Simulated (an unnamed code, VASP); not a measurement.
# NiSe (Sederholmite) in two plane-wave programs, part 2 of 2

One calculation is typed for both programs; each brings its own data sets and cutoff. How far apart do they land? The cell is taken from a series of VASP runs on this material, whose earlier steps may have relaxed, scaled or displaced it; both programs get it as it stands.

VASP 6.6.1 and the unnamed code.

So far: Starting point; the unnamed code: relaxation of cell and atoms, PBEsol with D3(BJ).

## Step 3: VASP: relaxation of cell and atoms, PBEsol with D3(BJ)

Level of this step: PBEsol with D3(BJ), spin-polarised from an antiferromagnetic start; plane waves and PAW (Se, Ni) (VASP).

The same cell, functional, mesh and smearing now go to VASP, with its own data sets and cutoff.

Lines of VASP's logs that name or quote its potential files are left out.

Contents of INCAR:

```
SYSTEM = NiSe
PREC = Accurate
ENCUT = 450
EDIFF = 1E-06
NELM = 100
ISMEAR = 0
SIGMA = 0.05
LREAL = .FALSE.
ALGO = Normal
GGA = PS
IVDW = 12
NBANDS = 24
ISPIN = 2
MAGMOM = 0 0 1 -1
LASPH = .TRUE.
LMAXMIX = 4
LORBIT = 11
LWAVE = .FALSE.
LCHARG = .FALSE.
KPAR = 8
IBRION = 2
NSW = 50
ISIF = 3
EDIFFG = -0.006
```

Contents of POSCAR:

```
NiSe
1.0
    3.6122670623      0.0000000000      0.0000000000
   -1.8061335312      3.1283150412      0.0000000000
    0.0000000000      0.0000000000      5.0686750273
Se Ni
2 2
Direct
    0.6666666667      0.3333333333      0.7500000000
    0.3333333333      0.6666666667      0.2500000000
    0.0000000000      0.0000000000      0.5000000000
    0.0000000000      0.0000000000      0.0000000000
```

Contents of KPOINTS:

```
Automatic mesh
0
Gamma
12 12 6
0 0 0
```

Potentials, in the order of the species: Se and Ni (PBE family, release 64).

Command:

```console
mpirun -np 8 vasp_std
```

Numbers of over 12 decimals in the logs are rounded to 6 here.

The program printed:

```text
[banner, memory and clock lines left out]
running    8 mpi-ranks, on    1 nodes
 distrk:  each k-point on    1 cores,    8 groups
 distr:  one band on    1 cores,    1 groups

 POSCAR found type information on POSCAR SeNi
 POSCAR found :  2 types and       4 ions
|                                                                             |
|           W    W    AA    RRRRR   N    N  II  N    N   GGGG   !!!           |
|           W    W   A  A   R    R  NN   N  II  NN   N  G    G  !!!           |
|           W    W  A    A  R    R  N N  N  II  N N  N  G       !!!           |
|           W WW W  AAAAAA  RRRRR   N  N N  II  N  N N  G  GGG   !            |
|           WW  WW  A    A  R   R   N   NN  II  N   NN  G    G                |
|           W    W  A    A  R    R  N    N  II  N    N   GGGG   !!!           |
|                                                                             |
|     For optimal performance we recommend to set                             |
|       NCORE = 2 up to number-of-cores-per-socket                            |
|     NCORE specifies how many cores store one orbital (NPAR=cpu/NCORE).      |
|     This setting can greatly improve the performance of VASP for DFT.       |
|     The default, NCORE=1 might be grossly inefficient on modern             |
|     multi-core architectures or massively parallel machines. Do your        |
|     Unfortunately you need to use the default for GW and RPA                |
|     calculations (for HF NCORE is supported but not extensively tested      |
|     yet).                                                                   |
|                                                                             |

|                                                                             |
|               ----> ADVICE to this user running VASP <----                  |
|                                                                             |
|     You enforced a specific xc type in the INCAR file but a different       |
|     [... a line on the potential file left out ...]
|     I HOPE YOU KNOW WHAT YOU ARE DOING!                                     |
|                                                                             |

 LDA part: xc-table for (Slater+PW92), standard interpolation
 POSCAR, INCAR and KPOINTS ok, starting setup
 FFT: planning ... GRIDC
 FFT: planning ... GRID_SOFT
 FFT: planning ... GRID
 WAVECAR not read
 entering main loop
       N       E                     dE             d eps       ncg     rms          rms(c)
DAV:   1     0.193947952293E+03    0.19395E+03   -0.12779E+04  7312   0.135E+03
DAV:   2    -0.813459110847E+01   -0.20208E+03   -0.18899E+03  7632   0.294E+02
DAV:   3    -0.223498358652E+02   -0.14215E+02   -0.13643E+02  9288   0.894E+01
DAV:   4    -0.226540304537E+02   -0.30419E+00   -0.30372E+00  8064   0.131E+01
DAV:   5    -0.226616874102E+02   -0.76570E-02   -0.76558E-02 10344   0.204E+00    0.165E+01
DAV:   6    -0.246021892042E+02   -0.19405E+01   -0.23211E+01  8232   0.893E+01    0.188E+01
DAV:   7    -0.211057095995E+02    0.34965E+01   -0.85006E+00  8544   0.679E+01    0.486E+00
DAV:   8    -0.211660214968E+02   -0.60312E-01   -0.86744E-01  9688   0.830E+00    0.232E+00
DAV:   9    -0.211427643970E+02    0.23257E-01   -0.61927E-02  9808   0.416E+00    0.625E-01
DAV:  10    -0.211417549817E+02    0.10094E-02   -0.74564E-03 10424   0.952E-01    0.254E-01
DAV:  11    -0.211414758082E+02    0.27917E-03   -0.16101E-03 10624   0.366E-01    0.882E-02
DAV:  12    -0.211414643748E+02    0.11433E-04   -0.19325E-04 11264   0.257E-01    0.313E-02
DAV:  13    -0.211414722882E+02   -0.79134E-05   -0.44243E-05  8128   0.561E-02    0.225E-02
DAV:  14    -0.211414674789E+02    0.48093E-05   -0.39583E-06  9624   0.314E-02    0.859E-03
DAV:  15    -0.211414672149E+02    0.26403E-06   -0.20953E-06  5144   0.188E-02
   1 F= -.22817090E+02 E0= -.22814415E+02  d E =-.228171E+02  mag=    -0.0000
 curvature:   0.00 expect dE= 0.000E+00 dE for cont linesearch  0.000E+00
 trial: gam= 0.00000 g(F)=  0.423E-47 g(S)=  0.893E-04 ort = 0.000E+00 (trialstep = 0.100E+01)
 search vector abs. value=  0.893E-04
 bond charge predicted
       N       E                     dE             d eps       ncg     rms          rms(c)
DAV:   1    -0.211400609042E+02    0.14066E-02   -0.14786E-02  7856   0.175E+00    0.330E-01
DAV:   2    -0.211410458267E+02   -0.98492E-03   -0.14517E-02  8368   0.241E+00    0.373E-01
DAV:   3    -0.211387488167E+02    0.22970E-02   -0.53309E-03  8352   0.156E+00    0.669E-02
DAV:   4    -0.211386967635E+02    0.52053E-04   -0.32138E-04  7912   0.118E-01    0.245E-02
DAV:   5    -0.211386896132E+02    0.71503E-05   -0.12343E-05 10448   0.634E-02    0.868E-03
DAV:   6    -0.211386890073E+02    0.60588E-06   -0.43072E-06  7688   0.150E-02
   2 F= -.22817063E+02 E0= -.22814391E+02  d E =0.262057E-04  mag=     0.0000
 trial-energy change:    0.000026  1 .order    0.000013   -0.000089    0.000116
 step:   0.3497(harm=  0.4349)  dis= 0.00000  next Energy=   -22.817105 (dE=-0.151E-04)
 bond charge predicted
       N       E                     dE             d eps       ncg     rms          rms(c)
DAV:   1    -0.211411021389E+02   -0.24125E-02   -0.63173E-03  7816   0.114E+00    0.215E-01
DAV:   2    -0.211415135313E+02   -0.41139E-03   -0.61491E-03  8320   0.157E+00    0.244E-01
DAV:   3    -0.211405429286E+02    0.97060E-03   -0.22587E-03  8320   0.101E+00    0.444E-02
DAV:   4    -0.211405189601E+02    0.23968E-04   -0.13129E-04  8072   0.818E-02    0.150E-02
DAV:   5    -0.211405161711E+02    0.27891E-05   -0.43819E-06  9280   0.368E-02    0.547E-03
DAV:   6    -0.211405160751E+02    0.95954E-07   -0.16141E-06  4400   0.955E-03
   3 F= -.22817099E+02 E0= -.22814426E+02  d E =-.986927E-05  mag=    -0.0000
 curvature:  -0.21 expect dE=-0.420E-06 dE for cont linesearch -0.292E-06
 trial: gam= 0.00000 g(F)=  0.804E-47 g(S)=  0.198E-05 ort =-0.111E-04 (trialstep = 0.870E+00)
 search vector abs. value=  0.198E-05
 reached required accuracy - stopping structural energy minimisation
```

Hardware: 8 MPI ranks of AMD EPYC 9R14 (Zen 4), shared host.

OUTCAR, selected parts (step 3):

```text
ion  position               nearest neighbor table
   1  0.667  0.333  0.750-   3 2.44   4 2.44   3 2.44   4 2.44   3 2.44   4 2.44
   2  0.333  0.667  0.250-   3 2.44   4 2.44   3 2.44   4 2.44   3 2.44   4 2.44
   3  0.000  0.000  0.500-   1 2.44   2 2.44   1 2.44   2 2.44   1 2.44   2 2.44   4 2.53   4 2.53

  LATTYP: Found a hexagonal cell.
 ALAT       =     3.6122670623
 C/A-ratio  =     1.4031839119

 Subroutine GETGRP returns: Found 24 space group operations
 (whereof 12 operations were pure point group operations)

The static configuration has the point symmetry D_3d.
 The point group associated with its full space group is D_6h.

 Found     76 irreducible k-points:

   k-points           NKPTS =     76   k-points in BZ     NKDIM =     76   number of bands    NBANDS=     24

   dimension x,y,z NGX =    28 NGY =   28 NGZ =   36
   dimension x,y,z NGXF=    56 NGYF=   56 NGZF=   72

   ENCUT  =  450.0 eV  33.07 Ry    5.75 a.u.   6.25  6.25  8.77*2*pi/ulx,y,z

   NELECT =      32.0000    total number of electrons

 k-points in reciprocal lattice and weights: Automatic mesh
   0.00000000  0.00000000  0.00000000       0.001
   0.08333333  0.00000000  0.00000000       0.007
   0.16666667  0.00000000  0.00000000       0.007
   0.25000000 -0.00000000  0.00000000       0.007
   0.33333333  0.00000000  0.00000000       0.007
   0.41666667  0.00000000  0.00000000       0.007
   0.50000000 -0.00000000  0.00000000       0.003
   0.08333333  0.08333333  0.00000000       0.007
   0.16666667  0.08333333  0.00000000       0.014
[...]
0.33333333  0.25000000  0.50000000       0.014
   0.33333333  0.33333333  0.50000000       0.002

 Edisp (eV)   -1.67837

 average (electrostatic) potential at core
       1 -51.0048       2 -51.0048       3 -83.0105       4 -83.0105

 E-fermi :   8.2652

 spin component 1
 k-point     1 :       0.0000    0.0000    0.0000
  band No.  band energies     occupation
    ...
     11       6.8071      1.00000
     12       6.8071      1.00000
     13       6.9155      1.00000
     14       6.9155      1.00000
     15       8.1841      0.98907
     16       8.5786      0.00000
     17       9.8957      0.00000
     18       9.8957      0.00000
     19      10.8952      0.00000
     20      12.1808      0.00000
    ...

 k-point     2 :       0.0833    0.0000    0.0000
  band No.  band energies     occupation
    ...
     11       6.5896      1.00000
     12       6.8543      1.00000
     13       6.8963      1.00000
     14       6.9145      1.00000
     15       8.1568      0.99891
     16       8.7299      0.00000
     17       9.3816      0.00000
     18       9.8657      0.00000
     19      11.6030      0.00000
     20      12.7191      0.00000
    ...

 k-point     3 :       0.1667    0.0000    0.0000
  band No.  band energies     occupation
    ...
     11       6.3896      1.00000
     12       6.8582      1.00000
     13       6.8604      1.00000
     14       6.9121      1.00000
     15       8.0616      1.00000
     16       8.6921      0.00000
     17       9.0151      0.00000
     18       9.8628      0.00000
     19      12.3643      0.00000
     20      13.7249      0.00000
    ...

 k-point     4 :       0.2500   -0.0000    0.0000
  band No.  band energies     occupation
    ...
     12       6.7232      1.00000
     13       6.8235      1.00000
     14       6.9107      1.00000
     15       7.8507      1.00000
     16       8.0699      1.00000
     17       9.1768      0.00000
     18       9.9655      0.00000
     19      12.4443      0.00000
     20      14.0262      0.00000
     21      14.3748      0.00000
    ...

 k-point     5 :       0.3333    0.0000    0.0000
  band No.  band energies     occupation
    ...
     12       6.5236      1.00000
     13       6.7880      1.00000
     14       6.9126      1.00000
     15       7.4748      1.00000
     16       7.6075      1.00000
     17       9.1464      0.00000
     18      10.1197      0.00000
     19      12.3290      0.00000
     20      13.5295      0.00000
     21      13.8836      0.00000
    ...

 k-point     6 :       0.4167    0.0000    0.0000
  band No.  band energies     occupation
    ...
     12       6.3903      1.00000
     13       6.7464      1.00000
     14       6.9177      1.00000
     15       7.0515      1.00000
     16       7.3699      1.00000
     17       9.0649      0.00000
     18      10.2430      0.00000
     19      12.3238      0.00000
     20      12.9690      0.00000
     21      13.7729      0.00000
    ...

 Edisp (eV)   -1.67658

  Total       0.00901     0.00901     0.00123    -0.00000     0.00000     0.00000
  in kB       0.25229     0.25229     0.03455    -0.00000     0.00000     0.00000
  external pressure =        0.18 kB  Pullay stress =        0.00 kB

  energy-cutoff  :      450.00
  volume of cell :       57.24
      direct lattice vectors                 reciprocal lattice vectors
     3.611547733  0.000000000  0.000000000     0.276889598  0.159862284 -0.000000000
    -1.805773867  3.127692084  0.000000000    -0.000000000  0.319724568 -0.000000000
     0.000000000  0.000000000  5.067514735     0.000000000 -0.000000000  0.197335391

 POSITION                                       TOTAL-FORCE (eV/Angst)
 -----------------------------------------------------------------------------------
      1.80577      1.04256      3.80064         0.000000     -0.000000      0.000000
     -0.00000      2.08513      1.26688        -0.000000      0.000000      0.000000
     -1.80577      3.12769      2.53376         0.000000      0.000000      0.000000
      0.00000      0.00000      5.06751         0.000000      0.000000      0.000000
 -----------------------------------------------------------------------------------
    total drift:                                0.000000     -0.000000      0.000000

  FREE ENERGIE OF THE ION-ELECTRON SYSTEM (eV)
  ---------------------------------------------------
  free  energy   TOTEN  =       -22.8170994267 eV

  energy  without entropy=      -22.8117523098  energy(sigma->0) =      -22.81442587

 reached required accuracy - stopping structural energy minimisation

 total charge
# of ion       s       p       d       tot
------------------------------------------
    1        1.479   2.260   0.099   3.837
    2        1.479   2.260   0.099   3.837
    3        0.423   0.494   8.482   9.400
    4        0.423   0.494   8.482   9.400
--------------------------------------------------
tot          3.804   5.508  17.163  26.474

 magnetization (x)
# of ion       s       p       d       tot
------------------------------------------
    1        0.000   0.000   0.000   0.000
    2        0.000   0.000   0.000   0.000
    3        0.000   0.000   0.000   0.000
    4       -0.000  -0.000  -0.000  -0.000
--------------------------------------------------
tot          0.000   0.000   0.000   0.000

[... 1 further part left out ...]
```

The moments of VASP's start collapse, so its state is non-magnetic.

## Step 4: Side by side

Known differences besides the potentials themselves: both relaxations stop at a tolerance, which leaves soft axes loose, and VASP keeps its plane-wave basis; the data sets hold 68 valence electrons in the unnamed code (default PAW (the set named soft_2) files) and 32 in VASP; the cutoff is 420 eV in the unnamed code and 450 eV in VASP; the unnamed code makes its cores anew for this functional, VASP keeps those of its PBE data sets; the unnamed code adds a Pulay correction to the stress that steers its cell, VASP none. Total energies have different zeros and are not compared.

Both answers:

```
                                         quantity  unnamed  VASP  difference
                                      volume (Å³)   57.15  57.24     -0.16 %
edge a after relaxation, in the typed setting (Å)   3.610  3.611     -0.04 %
edge c after relaxation, in the typed setting (Å)   5.064  5.067     -0.07 %
```

The walks stopped with 0.00 GPa left in the unnamed code and 0.02 GPa in VASP; each walk ends within a tolerance, so the volume difference is uncertain by about these residues over the bulk modulus, most in soft cells.

## Step 5: Results

```
difference in volume (relaxation of cell and atoms, PBEsol with D3(BJ)) : -0.16 %
```

The difference in volume is -0.16 % (relaxation of cell and atoms, PBEsol with D3(BJ)), within the 1.2 % picked in this series as the mark of a large difference, as far as the stopping tolerances let one tell. 1 further run of this series is not shown here. Such differences can come from data sets, numerical settings and the points named under the comparisons, not from the functional's error against experiment.

[Lines on the potential files, build, host, timing and source positions are cut from VASP's logs without a mark.]

[Logs are printed without paths, hosts, clocks, repeated set-up lines and the standing remarks that a program may print on its own settings, such as how far it seeks lower states.]

[Hosts, paths, dates, database ids (printed as entryN), source tags and the programs' standing remarks are cut or masked in the printed files.]
